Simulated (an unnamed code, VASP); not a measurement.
# Cross-check of InSe between VASP and the unnamed code, part 2 of 3

One calculation is typed for both programs; each brings its own data sets. How far apart do they land? Of the first pair: The cell is taken from a series of runs on this material, whose earlier steps may have relaxed, scaled, displaced or heated it; both programs get it as it stands.

VASP 6.6.1 and the unnamed code.

So far: Set-up; VASP: relaxation of cell and atoms, PBE with D3(BJ).

### 3. The unnamed code: relaxation of cell and atoms, PBE with D3(BJ)

Level of this step: the unnamed code beside VASP: Kohn-Sham DFT, plane waves, PBE with D3(BJ) (unnamed code).

The unnamed code runs on its PAW soft_1 files.

The same cell, functional, mesh and smearing now go to the unnamed code.

Input file input.yaml:

```yaml
crystal:
  lattice:
    - [2.018405804, 1.1653271343, 8.3011384018]
    - [-2.018405804, 1.1653271343, 8.3011384018]
    - [0.0, -2.3306542686, 8.3011384018]
  atoms:
    - { symbol: In, position: [-3.43786e-05, -3.43786e-05, -3.43786e-05] }
    - { symbol: In, position: [0.8878102268, 0.8878102268, 0.8878102268] }
    - { symbol: Se, position: [0.3848648817, 0.3848648817, 0.3848648817] }
    - { symbol: Se, position: [0.1696592701, 0.1696592701, 0.1696592701] }
kpoints:
  mp_grid: { grid: [8, 8, 8] }
scf:
  occupations: { method: fermi_dirac, width: 0.02 }
hamiltonian:
  xc: pbe
  pseudopotentials: { kind: paw, paw: { folder: soft_1 } }
  dispersion: d3bj
basis:
  ecutwfc: 600
output:
  forces: true
  stress: true
  write_density: true
  write_potential: true
  elf: true
  volumetric_format: npy
relax:
  f_tol: 0.005
  max_steps: 70
  cell: { stress_tol: 0.02, p_target: 0 }
```

Launch:

```sh
dft run input.yaml --threads 4 --pin off --max-ram 10240MiB --backend cpu --events-out ev --progress --plain --runs-dir out
```

Numbers of over 12 decimals in the logs are rounded to 6 here.

Output:

```text
basis.fft_grid_basis auto: the FFT boxes are laid along the combinations [[1, -1, 0], [0, 1, 0], [0, -1, 1]] of the cell's own vectors, 4.037, 8.622 and 4.037 Å long. The dense box has 36×72×36 points. Along the cell's own vectors, as sized, it would have 72×72×72, 4.00 times as many. Of the 6 symmetry operations that the crystal satisfies within crystal.symmetry.tolerance (time reversal apart; of a slab, those that  [...]
Engine: dft, aarch64-unknown-linux-gnu
Pseudopotentials: kind: paw
Pseudopotential: In, paw, valence charge 13, recommended cutoff 420 eV (normal), soft_1/In.paw
Pseudopotential: Se, paw, valence charge 16, recommended cutoff 420 eV (normal), soft_1/Se.paw
Functional definition: PBE
  parameter kappa = 0.804
  parameter beta = 0.066725
  exchange = pbe_x(kappa = kappa, mu = beta*pi^2/3)
  correlation = pbe_c(beta = beta)
Crystal: 4 atoms, lattice volume = 117.151 Å³
Basis set: ecut = 600 eV, 3879 PW (Γ), FFT grids on a1−a2, a2, −a2+a3, exchange–correlation on 72×144×72 points (8 copies of the dense FFT grid, shifted against one another)
Bands: 35, of which v1, the nominal top of the filled ones, is band 29 counted from 1 (28 counted from 0)
Symmetry: 6 space group operations
Space group: R3m (ITA 160), of the structure as read, at distance tolerance 4.9e-5 Å
k-points: 65 of 512 (time reversal used)
Non-local potential: In, projectors of the file, l = 0: 2, l = 1: 2, l = 2: 2, l = 3: 1
Non-local potential: Se, projectors of the file, l = 0: 2, l = 1: 2, l = 2: 3, l = 3: 1
PAW form: soft (Blöchl's): semilocal exchange-correlation on the pseudo side does not see the compensation charge
PAW one-centre angular grid: In, 590 points (default); XC on 64 Gauss nodes
PAW one-centre angular grid: Se, 590 points (default); XC on 64 Gauss nodes
Initial density: superposition of atomic densities (chi_scale 0.1, normalization cell, long waves kept (reshape's long-wave potential 0.66 eV rms))
Initial wavefunctions: pseudopotential atomic-orbital guess
Functional: x = pbe(κ = 0.804, μ = 0.219515), c = pbe(β = 0.066725)
SCF iter   1: F=—  HF=-22139.807559 eV  |F-HF|=—  |Δ(HF+E_count)|=         —  Δρ=4.95e-2  dr2=1.45e1  ethr=3.10e-3  ⟨swp⟩=7.1  Hψ=10269  notcnv=0
preconditioner: auto → Resta (q_TF=auto, 2.427 Å⁻¹)  ε∞=3.1  [insulator: Δε(μ)=0.090 eV  Ē_g=14.537 eV  σ=0.020 eV  W_gap=0.81  n_scr=30 (ndim 8)  ℏωp=21.1 eV  f_vac=0.024  D(μ)=0.03/eV (n_scr^D=0)  ε∞_Penn≈3.1]
SCF iter   2: F=—  HF=-22137.404718 eV  |F-HF|=—  |Δ(HF+E_count)|=    2.40e0  Δρ=1.97e-2  dr2=5.09e-1  ethr=3.10e-3  ⟨swp⟩=4.8  Hψ=5011  notcnv=0  defer=69
SCF iter   3: F=—  HF=-22137.269885 eV  |F-HF|=—  |Δ(HF+E_count)|=   1.35e-1  Δρ=1.13e-2  dr2=1.21e-1  ethr=8.78e-4  ⟨swp⟩=3.5  Hψ=4927  notcnv=0  defer=70
SCF iter   4: F=—  HF=-22137.242336 eV  |F-HF|=—  |Δ(HF+E_count)|=   2.75e-2  Δρ=1.54e-3  dr2=6.11e-3  ethr=2.08e-4  ⟨swp⟩=3.0  Hψ=4413  notcnv=0  defer=70
SCF iter   5: F=—  HF=-22137.241146 eV  |F-HF|=—  |Δ(HF+E_count)|=   1.19e-3  Δρ=8.16e-4  dr2=1.02e-3  ethr=1.05e-5  ⟨swp⟩=2.0  Hψ=4410  notcnv=0  defer=70
SCF iter   6: F=—  HF=-22137.242047 eV  |F-HF|=—  |Δ(HF+E_count)|=   9.01e-4  Δρ=1.96e-4  dr2=1.80e-4  ethr=1.76e-6  ⟨swp⟩=2.0  Hψ=3052  notcnv=0  defer=70
SCF iter   7: F=—  HF=-22137.242091 eV  |F-HF|=—  |Δ(HF+E_count)|=   4.41e-5  Δρ=4.88e-5  dr2=6.68e-6  ethr=3.11e-7  ⟨swp⟩=2.0  Hψ=2663  notcnv=0  defer=70
SCF iter   8: F=—  HF=-22137.242092 eV  |F-HF|=—  |Δ(HF+E_count)|=   9.06e-7  Δρ=1.81e-5  dr2=5.56e-7  ethr=1.15e-8  ⟨swp⟩=2.0  Hψ=3489  notcnv=0  defer=70
SCF iter   9: F=—  HF=-22137.242092 eV  |F-HF|=—  |Δ(HF+E_count)|=   4.13e-7  Δρ=6.17e-6  dr2=1.27e-7  ethr=1.72e-10  ⟨swp⟩=9.0  Hψ=17596  notcnv=0
SCF iter  10: F=-22137.242092 eV  HF=-22137.242092 eV  |F-HF|=3.23e-9  |Δ(HF+E_count)|=   2.57e-8  Δρ=2.29e-6  dr2=9.42e-9  ethr=1.72e-10  ⟨swp⟩=8.8  Hψ=15257  notcnv=0
SCF 1 converged in 10 iterations: F = -22137.242092 eV  dr2 = 9.42e-9
  greatest PAW one-centre occupation: 1.000 electrons in one spin orbital (limit 2), on the Se atom at site 3 (counted from 0), in its partial waves of l = 2
relax step   1: F+E_penalty+E_count = -22137.24209211 eV  Δ(F+E_penalty+E_count) = +0.000e0 eV  max|allowed force component| = 1.941e-3 eV/Å  Δτ_max = 0.0000 Å  P = +0.005 GPa  Ω = 117.151 Å³  (10 SCF iters, dr2 threshold 1.00e-7 eV, accepted)
Initial density: handed on by an earlier stage of this run
Initial wavefunctions: pseudopotential atomic-orbital guess (no wavefunctions were taken with the density)
iter 1 solved again at ethr=1.82e-7 eV; its pass at ethr=3.10e-3 eV (dr2=1.06e-4 eV) is discarded
SCF iter   1: F=—  HF=-22137.242096 eV  |F-HF|=—  |Δ(HF+E_count)|=         —  Δρ=2.13e-6  dr2=8.78e-9  ethr=1.82e-7  ⟨swp⟩=3.1  Hψ=15504  notcnv=0
eigensolver tolerance schedule: the retry pair's looser diagonalisation over-reported the residual by 12049.68 of it (diagonalisation noise at 2.43 of the residual, at the tolerance the schedule requests for it); recorded, not acted on — ethr = c·dr2/N_el stays at c = 1.0e-1
preconditioner: auto → Resta (q_TF=auto, 2.427 Å⁻¹)  ε∞=3.3  [insulator: Δε(μ)=0.297 eV  Ē_g=13.916 eV  σ=0.020 eV  W_gap=1.00  n_scr=30 (ndim 8)  ℏωp=21.1 eV  f_vac=0.079  D(μ)=0.00/eV (n_scr^D=0)  ε∞_Penn≈3.3]
SCF iter   2: F=—  HF=-22137.242092 eV  |F-HF|=—  |Δ(HF+E_count)|=   3.41e-6  Δρ=1.32e-6  dr2=2.43e-9  ethr=1.51e-11  ⟨swp⟩=2.8  Hψ=4495  notcnv=0
SCF iter   3: F=—  HF=-22137.242092 eV  |F-HF|=—  |Δ(HF+E_count)|=   2.16e-9  Δρ=7.28e-7  dr2=9.02e-10  ethr=4.20e-12  ⟨swp⟩=2.3  Hψ=3407  notcnv=0
SCF iter   4: F=—  HF=-22137.242092 eV  |F-HF|=—  |Δ(HF+E_count)|=   1.97e-9  Δρ=2.52e-7  dr2=1.76e-10  ethr=1.55e-12  ⟨swp⟩=2.0  Hψ=2835  notcnv=0
SCF iter   5: F=—  HF=-22137.242092 eV  |F-HF|=—  |Δ(HF+E_count)|=  2.58e-10  Δρ=9.90e-8  dr2=2.60e-11  ethr=1.00e-12  ⟨swp⟩=2.0  Hψ=2725  notcnv=0
SCF iter   6: F=-22137.242092 eV  HF=-22137.242092 eV  |F-HF|=1.09e-11  |Δ(HF+E_count)|=  7.28e-12  Δρ=2.77e-8  dr2=1.24e-12  ethr=1.00e-12  ⟨swp⟩=6.0  Hψ=9053  notcnv=0
SCF 2 converged in 6 iterations: F = -22137.242092 eV  dr2 = 1.24e-12
relax step   2: F+E_penalty+E_count = -22137.24209212 eV  Δ(F+E_penalty+E_count) = -8.076e-9 eV  max|allowed force component| = 1.941e-3 eV/Å  Δτ_max = 0.0000 Å  P = +0.005 GPa  Ω = 117.151 Å³  stress off target by 5.10e-3 GPa  SCF on the basis re-selected at this cell (its energy is not comparable with the rows above)  (6 SCF iters)
basis re-selected at this cell: Δ(F+E_penalty+E_count) = -8.076e-9 eV, ΔP = +0.000 GPa vs the last step (what re-selecting the basis moved, of the pressure what is left beyond the Pulay correction that the steps carried, after the strain that the cell walked since its last selection, with what the two solves' SCF thresholds leave and, on support functions, any second-order correction that the steps lacked; it is no m [...]
SCF converged after 6 iterations
Free energy (F): -22137.242092 eV
Harris-Foulkes:  -22137.242092 eV  (|F-HF|=1.09e-11)
Internal energy: -22137.242091 eV  (E = F + TS)
E sigma→0 (E₀):  -22137.242092 eV
Entropy (-TS):   -0.000001 eV (-0.000 meV/atom)
Fermi energy:    7.323837 eV
--- Per-component energies (eV) ---
  E_band       = -920.636224
  E_kinetic    = 657.871009
  E_local      = -8203.540201  (includes V_loc(G=0)·N_el)
  E_nonlocal   = -54.379561
  E_hartree    = 3984.963480
  E_xc         = -455.609348
  E_vxc        = -358.827230  (∫ρ·V_xc dr)
  E_paw        = -12679.331037  (= ΣΔE_a)
  E_vpaw       = -931.687015  (= ΣTr[D̂ρ^β])
  E_aug_tail   = -0.000134  (compensation charges beyond the density's cutoff)
  E_ewald      = -5386.016876
  E_disp       = -1.199423  (pairwise vdW)
  E_smearing   = -0.000001  (= −TS)
  E_closure    = 0.000000  (closes the sum)
  Σ components = -22137.242092   (vs F -22137.242092, Δ=0.00e0)
--- Forces (eV/Å), atoms counted from 1 ---
  atom   1  In     0.00000000    -0.00000000     0.00194110
  atom   2  In    -0.00000000    -0.00000000    -0.00168768
  atom   3  Se    -0.00000000    -0.00000000    -0.00098589
  atom   4  Se     0.00000000     0.00000000     0.00073242
  max |Σ_I F_I| component: 5.32e-8 eV/Å
--- Stress (GPa, compression-positive) ---
        0.005095       0.000000       0.000000
        0.000000       0.005095      -0.000000
        0.000000      -0.000000       0.003419
  P = ⅓ Tr σ = 0.0045 GPa (0.045 kbar)
--- Band table (eV; the first three rows and the last of 65) ---
  k-point 0: bands = [... 25 lower, 5.7900, 5.7900, 5.9316, 5.9316, 8.8673, 9.1881, 11.4170, 11.4170, ... 2 higher]
  k-point 1: bands = [... 25 lower, 5.5036, 5.5982, 5.7779, 6.0376, 9.1287, 9.8426, 10.7333, 11.5546, ... 2 higher]
  k-point 2: bands = [... 25 lower, 5.2175, 5.2201, 5.4187, 6.1250, 9.0877, 9.2613, 11.1497, 11.3262, ... 2 higher]
  k-point 64: bands = [... 25 lower, 5.7205, 6.0098, 6.0098, 7.1753, 7.4723, 9.2683, 11.3181, 11.3181, ... 2 higher]
--- Relaxed structure (1 steps of the walk, 1 accepted, 1 SCFs on fresh bases) ---
  F+E_penalty+E_count = -22137.24209212 eV   max|allowed force component| = 1.941e-3 eV/Å   (the final SCF, on the basis selected at the relaxed cell)
  cell:  # Å, volume = 117.1508 Å³
    - [2.018406, 1.165327, 8.3011384018]
    - [-2.018406, 1.165327, 8.3011384018]
    - [0.0, -2.330654, 8.3011384018]
  atoms:
    - { symbol: In, position: [-3.437860000000001e-5, -3.437860000000001e-5, -3.43786e-5] }
    - { symbol: In, position: [0.887810, 0.887810, 0.887810] }
    - { symbol: Se, position: [0.3848648817, 0.3848648817, 0.3848648817] }
    - { symbol: Se, position: [0.169659, 0.169659, 0.1696592701] }
```

Together with a second run for the bands (not shown), it took 45 s on 4 threads of Arm Neoverse V2, shared host.

Reading the cycles: dr2 is the Hartree energy of the density residual (eV), the measure of convergence; HF is the Harris–Foulkes estimate of the energy, which meets the free energy F at convergence.

### 4. Side by side

Known differences besides the potentials themselves: the data sets hold 58 valence electrons in the unnamed code (on its PAW soft_1 files) and 38 in VASP; the cutoff is 600 eV in the unnamed code and 500 eV in VASP; the unnamed code adds a Pulay correction to the stress that steers its cell, VASP none. Total energies have different zeros and are not compared.

The two programs side by side:

```
                                         quantity  unnamed   VASP  difference
                                      volume (Å³)  117.15  117.25     -0.08 %
edge a after relaxation, in the typed setting (Å)   8.622   8.624     -0.03 %
```

### 5. The unnamed code: relaxation, PBE with D3(BJ)

This run makes the geometry at which the two programs are then compared.

The structure compared here is the end of the unnamed-code relaxation.

input.yaml: that of step 3 with these lines changed.

```diff
@@ -23,6 +23,2 @@
   stress: true
-  write_density: true
-  write_potential: true
-  elf: true
-  volumetric_format: npy
 relax:
@@ -30,2 +26,2 @@
   max_steps: 70
-  cell: { stress_tol: 0.02, p_target: 0 }
+  cell: { stress_tol: 0.02, p_target: 6 }
```

Output:

```text
[...]
Crystal: 4 atoms, lattice volume = 117.151 Å³
Basis set: ecut = 600 eV, 3879 PW (Γ), FFT grids on a1−a3, a2−a3, a3, exchange–correlation on 72×72×144 points (8 copies of the dense FFT grid, shifted against one another)
Bands: 35, of which v1, the nominal top of the filled ones, is band 29 counted from 1 (28 counted from 0)
Symmetry: 6 space group operations
[...]
cell:  # Å, volume = 101.9214 Å³
    - [1.936857, 1.118245, 7.842951]
    - [-1.936857, 1.118245, 7.842951]
    - [6.969531227558641e-18, -2.236490, 7.842951]
  atoms:
    - { symbol: In, position: [0.00128665, 0.00128665, 0.00128665] }
    - { symbol: In, position: [0.886334, 0.886334, 0.886334] }
    - { symbol: Se, position: [0.391223, 0.391223, 0.391223] }
    - { symbol: Se, position: [0.163457, 0.163457, 0.163457] }
[key lines of the parts left out:]
SCF converged after 6 iterations
Free energy (F): -22137.001962 eV
Fermi energy:    9.385384 eV
P = ⅓ Tr σ = 5.9969 GPa (59.969 kbar)
```

Together with a second run for the bands (not shown), it took 75 s on 4 threads of Arm Neoverse V2, shared host.

### 6. VASP: single point, PBE with D3(BJ), pair 2

The same cell, functional, mesh and smearing now go to VASP, with its own data sets.

Input file INCAR:

```
SYSTEM = InSe
PREC = Accurate
ENCUT = 500
EDIFF = 1E-06
NELM = 120
ISMEAR = -1
SIGMA = 0.02
LREAL = .FALSE.
ALGO = Normal
GGA = PE
IVDW = 12
NBANDS = 25
LORBIT = 11
LWAVE = .FALSE.
LCHARG = .FALSE.
ISIF = 2
LASPH = .TRUE.
GGA_COMPAT = .FALSE.
EFERMI = MIDGAP
KPAR = 2
```

Input file POSCAR:

```
InSe
1.0
    1.9368574444      1.1182451669      7.8429509102
   -1.9368574444      1.1182451669      7.8429509102
    0.0000000000     -2.2364903339      7.8429509102
In Se
2 2
Direct
    0.0012866474      0.0012866474      0.0012866474
    0.8863339886      0.8863339886      0.8863339886
    0.3912228611      0.3912228611      0.3912228611
    0.1634565029      0.1634565029      0.1634565029
```

Input file KPOINTS:

```
Automatic mesh
0
Gamma
8 8 8
0 0 0
```

PAW data sets: In_d and Se (PBE family, release 64).

Launch:

```sh
mpirun -np 2 vasp_std
```

Output:

```text
[... set-up lines as in an earlier step ...]
 entering main loop
       N       E                     dE             d eps       ncg     rms          rms(c)
DAV:   1     0.331754604916E+03    0.33175E+03   -0.17247E+04  3250   0.170E+03
DAV:   2     0.224060286511E+02   -0.30935E+03   -0.30298E+03  3325   0.406E+02
DAV:   3    -0.127106629715E+02   -0.35117E+02   -0.34277E+02  4189   0.148E+02
DAV:   4    -0.140815802241E+02   -0.13709E+01   -0.13683E+01  3771   0.305E+01
[...]
DAV:  12    -0.137125658586E+02    0.29648E-05   -0.13385E-05  5111   0.429E-02    0.148E-02
DAV:  13    -0.137125676153E+02   -0.17567E-05   -0.37150E-06  2964   0.125E-02    0.900E-03
DAV:  14    -0.137125683152E+02   -0.69987E-06   -0.23142E-06  2918   0.187E-02
   1 F= -.15109424E+02 E0= -.15109424E+02  d E =-.164388E-09
```

From OUTCAR (step 6):

```text
 Edisp (eV)   -1.39686

  Total       3.85905     3.85905     3.85498     0.00000    -0.00000     0.00000
  in kB      60.66318    60.66318    60.59920     0.00000    -0.00000     0.00000
  external pressure =       60.64 kB  Pullay stress =        0.00 kB

 POSITION                                       TOTAL-FORCE (eV/Angst)
 -----------------------------------------------------------------------------------
      0.00000     -0.00000      0.03027         0.000000      0.000000     -0.017347
      0.00000     -0.00000     20.85442         0.000000     -0.000000      0.017445
      0.00000     -0.00000      9.20503         0.000000     -0.000000      0.017392
      0.00000     -0.00000      3.84594         0.000000      0.000000     -0.017489
 -----------------------------------------------------------------------------------
    total drift:                                0.000000      0.000000     -0.000189

  FREE ENERGIE OF THE ION-ELECTRON SYSTEM (eV)
  ---------------------------------------------------
  free  energy   TOTEN  =       -15.1094239642 eV

  energy  without entropy=      -15.1094239641  energy(sigma->0) =      -15.10942396

[... 1 part as in an earlier step ...]

[... 2 further parts left out ...]
[key lines of the parts left out:]
E-fermi :   5.9009
```

The run ends at a pressure of 6.06 GPa, with forces up to 0.017 eV/Å.

### 7. Comparison

What differs besides the data sets and the points named for the pairs above, as far as they apply: the data sets hold 58 valence electrons in the unnamed code (on its PAW soft_1 files) and 38 in VASP; the unnamed code's pressure holds a Pulay correction, VASP's none. Total energies have different zeros and are not compared.

Compared:

```csv
quantity,unnamed code,VASP,difference
pressure (GPa),6.00,6.06,-0.07
gap on the k mesh (eV),0.711,0.698,+0.013
```

The largest component of a force difference here is 18 meV/Å. A gap on the mesh is an upper bound, since the band edges may lie between its points.

[end of part 2 of 3]

[Lines on the potential files, build, host, timing and source positions are cut from VASP's logs without a mark.]

[Logs are printed without paths, hosts, clocks, repeated set-up lines and the standing remarks that a program may print on its own settings, such as how far it seeks lower states.]

[Hosts, paths, dates, database ids (printed as entryN), source tags and the programs' standing remarks are cut or masked in the printed files.]

[VASP runs that did not converge can be left out without a line of their own.]
